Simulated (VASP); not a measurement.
Here is the system:

```
CELL_PARAMETERS angstrom
      2.81351     0.00000     0.00000
      0.00000     2.81351     0.00000
      0.00000     0.00000     2.81351
ATOMIC_POSITIONS crystal
  Al 0.50000 0.50000 0.50000
  Fe 0.00000 0.00000 0.00000
```

All values below come from LDA (Ceperley-Alder, Perdew-Zunger), VASP's LDA PAW potentials (set 64) (plane waves; VASP). Settings: 520 eV cut-off, 13×13×13 Γ-centred mesh, first-order Methfessel-Paxton smearing of 0.10 eV, potentials Al Fe.

Question: Give the energy at these volumes per atom, relative to the lowest: 10.46, 10.80, 11.13, 11.46, 11.80 Å³.

Answer: 29.5, 7.1, 0.0, 6.0, 23.1 meV/atom. A third-order Birch-Murnaghan fit gives B0 = 208 GPa and B0′ = 4.2.

Measured: bulk modulus 152 GPa (computed value off by +36.9 %), as given by Yamada et al., (2019), arXiv:1910.09660; a 2.910 Å (computed value off by -3.3 %), as given by Yibo Liu et al., IUCrData (2023), doi:10.1107/s2414314623010659. The calculation is for a static lattice, while the measured bulk modulus, a hold thermal and zero-point effects, which are part of the difference.

The compound is FeAl in the CsCl type structure. It was relaxed first, which changed the volume by -10 %. The run is not spin-polarised, so no magnetic state was tried.
